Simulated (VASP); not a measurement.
# InRh (Pm-3m) in VASP: elastic constants with PBE

Aim: the elastic constants of InRh with PBE.

Program: VASP 6.6.1. These are calculated values, not measurements. Logs are shortened: lines on timing, memory, paths and dates and some standing lists are left out, and cuts for length are marked.

## 1. The cell of the first run

It takes space group Pm-3m (No. 221, cubic). The conventional cell has a = 3.239 Å, b = 3.239 Å, c = 3.239 Å, α = 90.00°, β = 90.00°, γ = 90.00°. In (site symmetry m-3m) has 8 Rh at 2.80 Å and 6 In at 3.24 Å within 3.7 Å. Rh (site symmetry m-3m) has 8 In at 2.80 Å and 6 Rh at 3.24 Å within 3.7 Å.

## 2. Elastic constants, PBE

Input file INCAR:

```
PREC = Accurate
ENCUT = 600
EDIFF = 1E-8
ISMEAR = -1
SIGMA = 0.15
LREAL = False
LASPH = True
NELM = 100
ALGO = Normal
ISIF = 3
LWAVE = False
LCHARG = True
GGA = PE
IBRION = 6
NFREE = 2
POTIM = 0.015
NSW = 1
```

Input file KPOINTS:

```
regular mesh
0
Gamma
  14 14 14
```

Input file POSCAR:

```
InRh
1.0
    3.2385049028      0.0000000000      0.0000000000
    0.0000000000      3.2385049028      0.0000000000
    0.0000000000      0.0000000000      3.2385049028
In Rh
1 1
Direct
    0.5000000000      0.5000000000      0.5000000000
    0.0000000000      0.0000000000      0.0000000000
```

Potentials or basis: VASP PAW PBE potentials, release 64 (In_d, Rh_pv).

Run with:

```
> cat potpaw_PBE.64/In_d/POTCAR potpaw_PBE.64/Rh_pv/POTCAR > POTCAR
> mpirun -np 1 vasp_std > vasp.out
```

OUTCAR:

```text
PREC = Accurate
   ENCUT = 600
   EDIFF = 1E-8
   ISMEAR = -1
   LREAL = False
   LASPH = True
   NELM = 100
   ISIF = 3
   GGA = PE
   IBRION = 6
   NFREE = 2
   POTIM = 0.015
   NSW = 1

 ion  position               nearest neighbor table
   1  0.500  0.500  0.500-   2 2.80   2 2.80   2 2.80   2 2.80   2 2.80   2 2.80   2 2.80   2 2.80

   2  0.000  0.000  0.000-   1 2.80   1 2.80   1 2.80   1 2.80   1 2.80   1 2.80   1 2.80   1 2.80

  LATTYP: Found a simple cubic cell.
 ALAT       =     3.2385049028

  Lattice vectors:

 A1 = (   3.2385049028,   0.0000000000,   0.0000000000)
 A2 = (   0.0000000000,   3.2385049028,   0.0000000000)
 A3 = (   0.0000000000,   0.0000000000,   3.2385049028)

Analysis of symmetry for initial positions (statically):
=====================================================================
 Subroutine PRICEL returns:
 Original cell was already a primitive cell.

 Routine SETGRP: Setting up the symmetry group for a
 simple cubic supercell.

 Subroutine GETGRP returns: Found 48 space group operations
 (whereof 48 operations were pure point group operations)
 out of a pool of 48 trial point group operations.

The static configuration has the point symmetry O_h .

Analysis of symmetry for dynamics (positions and initial velocities):
=====================================================================
 Subroutine PRICEL returns:
 Original cell was already a primitive cell.

 Routine SETGRP: Setting up the symmetry group for a
 simple cubic supercell.

 Subroutine GETGRP returns: Found 48 space group operations
 (whereof 48 operations were pure point group operations)
 out of a pool of 48 trial point group operations.

The dynamic configuration has the point symmetry O_h .

 Subroutine INISYM returns: Found 48 space group operations
 (whereof 48 operations are pure point group operations),
 and found     1 'primitive' translations

----------------------------------------------------------------------------------------

                                     Primitive cell

  volume of cell :      33.9652

  direct lattice vectors                    reciprocal lattice vectors
     3.238504903  0.000000000  0.000000000     0.308784464  0.000000000  0.000000000
     0.000000000  3.238504903  0.000000000     0.000000000  0.308784464  0.000000000
     0.000000000  0.000000000  3.238504903     0.000000000  0.000000000  0.308784464

  length of vectors
     3.238504903  3.238504903  3.238504903     0.308784464  0.308784464  0.308784464

  position of ions in fractional coordinates (direct lattice)
     0.500000000  0.500000000  0.500000000
     0.000000000  0.000000000  0.000000000

  ion indices of the primitive-cell ions
   primitive index   ion index
                 1           1
                 2           2

----------------------------------------------------------------------------------------

 KPOINTS: regular mesh

Automatic generation of k-mesh.
 Grid dimensions read from file:
 generate k-points for:   14   14   14

 Generating k-lattice:

  Cartesian coordinates                     Fractional coordinates (reciprocal lattice)
     0.022056033  0.000000000  0.000000000     0.071428571  0.000000000  0.000000000
     0.000000000  0.022056033  0.000000000     0.000000000  0.071428571  0.000000000
     0.000000000  0.000000000  0.022056033     0.000000000  0.000000000  0.071428571

  Length of vectors
     0.022056033  0.022056033  0.022056033

  Shift w.r.t. Gamma in fractional coordinates (k-lattice)
     0.000000000  0.000000000  0.000000000

 Subroutine IBZKPT returns following result:
 ===========================================

 Found    120 irreducible k-points:

 Following reciprocal coordinates:
            Coordinates               Weight
  0.000000  0.000000  0.000000      1.000000
  0.071429  0.000000  0.000000      6.000000
  0.142857  0.000000  0.000000      6.000000
[... 46 lines left out ...]
   ISIF   =      3    stress and relaxation
   ISYM   =      2    0-nonsym 1-usesym 2-fastsym
   POTIM  = 0.0150    time-step for ionic-motion
   TEBEG  =    0.0;   TEEND  =   0.0 temperature during run
   PSTRESS=    0.0 pullay stress
   NELECT =      28.0000    total number of electrons
   NUPDOWN=      -1.0000    fix difference up-down
   EMIN   =  10.00;   EMAX   =-10.00  energy-range for DOS
   EFERMI =   0.00;   METHOD = LEGACY
   ISMEAR =    -1;   SIGMA  =   0.15  broadening in eV -4-tet -1-fermi 0-gaus
   EFERMI_NEDOS =   21; number of points for ismear=-14 and -15
   IALGO  =     38    algorithm
   IMIX   =      4    mixing-type and parameters
     AMIX     =   0.40;   BMIX     =  1.00
     AMIX_MAG =   1.60;   BMIX_MAG =  1.00
  volume/ion in A,a.u.               =      16.98       114.60
  Fermi-wavevector in a.u.,A,eV,Ry     =   1.535028  2.900782 32.059554  2.356311
  Thomas-Fermi vector in A             =   2.641874
   LORBIT       =      0    0 simple, 1 ext, 2 COOP (PROOUT), +10 PAW based schemes
   GGA     = PE    functional components
   LHFCALC =     F    Hartree Fock is set to
   AEXX    =    0.0000 exact exchange contribution
   IVDW    =     0    specifies the selected vdW correction
   LEPSILON=     F    determine dielectric tensor
   LRPA    =     F    only Hartree local field effects (RPA)
 finite differences with symmetry
 non-spin polarized calculation
  energy-cutoff  :      600.00
  volume of cell :       33.97
 maximum number of plane-waves:      1149
 NGX is ok and might be reduce to    28
   NGX = 13   NGY = 13   NGZ = 13

--------------------------------------- Ionic step        1  -------------------------------------------

 number of electron      28.0000003 magnetization

 Free energy of the ion-electron system (eV)
  ---------------------------------------------------
  ext. energy  EPLUGINS =         0.00000000
  ---------------------------------------------------
  free energy    TOTEN  =       -10.64375007 eV

  energy without entropy =      -10.57219695  energy(sigma->0) =      -10.60797351

------------------------ aborting loop because EDIFF is reached ----------------------------------------

  FORCE on cell =-STRESS in cart. coord.  units (eV):
  Direction    XX          YY          ZZ          XY          YZ          ZX
  --------------------------------------------------------------------------------------
  -------------------------------------------------------------------------------------
  Total        0.0221729      0.0221729      0.0221729      0.0000000     -0.0000000      0.0000000
  in kB        1.0459228      1.0459228      1.0459228      0.0000000     -0.0000000      0.0000000
  external PRESSURE =       1.0459228 kB  Pullay stress =       0.0000000 kB
[... 89 lines left out ...]
  FREE ENERGIE OF THE ION-ELECTRON SYSTEM (eV)
  ---------------------------------------------------
  free  energy   TOTEN  =       -10.6392595196 eV

  energy  without entropy=      -10.5695621429  energy(sigma->0) =      -10.60441083

[... ionic steps 4 to 14 ...]

--------------------------------------- Ionic step       15  -------------------------------------------

 number of electron      28.0000003 magnetization

------------------------ aborting loop because EDIFF is reached ----------------------------------------
[... 67 lines left out ...]
--------------------------------------- Ionic step       17  -------------------------------------------

 number of electron      28.0000000 magnetization

 Free energy of the ion-electron system (eV)
  ---------------------------------------------------
  ext. energy  EPLUGINS =         0.00000000
  ---------------------------------------------------
  free energy    TOTEN  =       -10.64313463 eV

  energy without entropy =      -10.57158670  energy(sigma->0) =      -10.60736067

 E-fermi :  10.9166     XC(G=0): -12.5623

 val. band max:       10.9125971862   @ k =   0.5000   0.2857   0.0000
 cond. band min:      10.9495761226   @ k =   0.3571   0.2143   0.5000
 fundamental gap:      0.0369789365
 Fermi energy:        10.9166195010

 k-point     1 :       0.0000    0.0000    0.0000
  band No.  band energies     occupation
      1     -35.0613      2.00000
      2     -35.0613      2.00000
      3     -35.0613      2.00000
      4      -3.9265      2.00000
      5      -3.9265      2.00000
      6      -3.4788      2.00000
[... 481 lines left out ...]
      5      -3.6699      2.00000
      6      -3.5839      2.00000
[... 10 lines left out ...]
     17      19.6156      0.00000
     18      19.7642      0.00000

 [... further k-points ...]

------------------------ aborting loop because EDIFF is reached ----------------------------------------

  FORCE on cell =-STRESS in cart. coord.  units (eV):
  Direction    XX          YY          ZZ          XY          YZ          ZX
  --------------------------------------------------------------------------------------
  -------------------------------------------------------------------------------------
  Total        0.0234613      0.0258378      0.0258378      0.0000000     -0.0000000      0.0000000
  in kB        1.1066986      1.2188014      1.2188014      0.0000000     -0.0000000      0.0000000
  external PRESSURE =       1.1814338 kB  Pullay stress =       0.0000000 kB
[... 17 lines left out ...]
  FREE ENERGIE OF THE ION-ELECTRON SYSTEM (eV)
  ---------------------------------------------------
  free  energy   TOTEN  =       -10.6431346290 eV

  energy  without entropy=      -10.5715867016  energy(sigma->0) =      -10.60736067

 INTERNAL STRAIN TENSORS FROM STRAINED CELLS
 ============================================

 INTERNAL STRAIN TENSOR FOR ION    1 for displacements in x,y,z  (eV/Angst):
          X           Y           Z          XY          YZ          ZX
  --------------------------------------------------------------------------------
  x     0.00000     0.00000     0.00000     0.00000     0.00000     0.00000
  y     0.00000     0.00000     0.00000     0.00000     0.00000     0.00000
  z     0.00000     0.00000     0.00000     0.00000     0.00000     0.00000

 INTERNAL STRAIN TENSORS FROM DISPLACED ATOMS
 ============================================

 INTERNAL STRAIN TENSOR FOR ION    1 for displacements in x,y,z  (eV/Angst):
          X           Y           Z          XY          YZ          ZX
  --------------------------------------------------------------------------------
  x     0.00000     0.00000     0.00000     0.00000     0.00000     0.00000
  y     0.00000     0.00000     0.00000     0.00000     0.00000     0.00000
  z     0.00000     0.00000     0.00000     0.00000     0.00000     0.00000

 INTERNAL STRAIN TENSOR FOR ION    2 for displacements in x,y,z  (eV/Angst):
          X           Y           Z          XY          YZ          ZX
  --------------------------------------------------------------------------------
  x     0.00000     0.00000     0.00000     0.00000     0.00000     0.00000
  y     0.00000     0.00000     0.00000     0.00000     0.00000     0.00000
  z     0.00000     0.00000     0.00000     0.00000     0.00000     0.00000

 Eigenvectors and eigenvalues of the dynamical matrix
 ----------------------------------------------------

   1 f  =    4.964350 THz    31.191928 2PiTHz  165.592876 cm-1    20.530891 meV
             X         Y         Z           dx          dy          dz
      1.619252  1.619252  1.619252     0.365363   -0.582423   -0.000000
      0.000000  0.000000  0.000000    -0.385883    0.615132    0.000000
[... 21 lines left out ...]
   6 f/i=    0.000331 THz     0.002080 2PiTHz    0.011042 cm-1     0.001369 meV
             X         Y         Z           dx          dy          dz
      1.619252  1.619252  1.619252     0.725915   -0.018414   -0.001248
      0.000000  0.000000  0.000000     0.687314   -0.017435   -0.001182

--------------------------------------------------------------------------------------------------------

 ELASTIC MODULI CONTR FROM IONIC RELAXATION (kBar)
 Direction    XX          YY          ZZ          XY          YZ          ZX
 --------------------------------------------------------------------------------
 XX           0.0000      0.0000      0.0000      0.0000      0.0000      0.0000
 YY           0.0000      0.0000      0.0000      0.0000      0.0000      0.0000
 ZZ           0.0000      0.0000      0.0000      0.0000      0.0000      0.0000
 XY           0.0000      0.0000      0.0000      0.0000      0.0000      0.0000
 YZ           0.0000      0.0000      0.0000      0.0000      0.0000      0.0000
 ZX           0.0000      0.0000      0.0000      0.0000      0.0000      0.0000
 --------------------------------------------------------------------------------

 TOTAL ELASTIC MODULI (kBar)
 Direction    XX          YY          ZZ          XY          YZ          ZX
 --------------------------------------------------------------------------------
 XX        1672.7182   1422.6741   1422.6741      0.0000      0.0000      0.0000
 YY        1422.6741   1672.7182   1422.6741     -0.0000     -0.0000      0.0000
 ZZ        1422.6741   1422.6741   1672.7182      0.0000      0.0000      0.0000
 XY           0.0000     -0.0000      0.0000    764.9787      0.0000      0.0000
 YZ           0.0000     -0.0000      0.0000      0.0000    764.9787      0.0000
 ZX           0.0000      0.0000      0.0000      0.0000      0.0000    764.9787
 --------------------------------------------------------------------------------
```

Run time: 26 min. Hardware: 1 thread of Intel Xeon 6975P-C (Granite Rapids), shared host; peak memory 1 GiB.

Results:

```yaml
Elastic_constants_C11_C12_C44: 167, 142, 76 GPa
Voigt_bulk_modulus: 151 GPa
Highest_phonon_frequency_at_Γ_LO-TO_splitting_left_out: 166 cm⁻¹
```

Phonon frequencies in cm⁻¹ (negative: imaginary):
```tsv
q point	frequencies
(0.000, 0.000, 0.000)	0 0 0 166 166 166
```

Elastic tensor in Voigt notation (GPa, in the Cartesian axes of the cell as first typed):
```
167 142 142   0   0   0
142 167 142   0   0   0
142 142 167   0   0   0
  0   0   0  76   0   0
  0   0   0   0  76   0
  0   0   0   0   0  76
```

Clamped-ion elastic tensor (GPa):
```
167 142 142   0   0   0
142 167 142   0   0   0
142 142 167   0   0   0
  0   0   0  76   0   0
  0   0   0   0  76   0
  0   0   0   0   0  76
```

Caveat: spin-orbit coupling is left out, which moves the levels of the heavy elements.
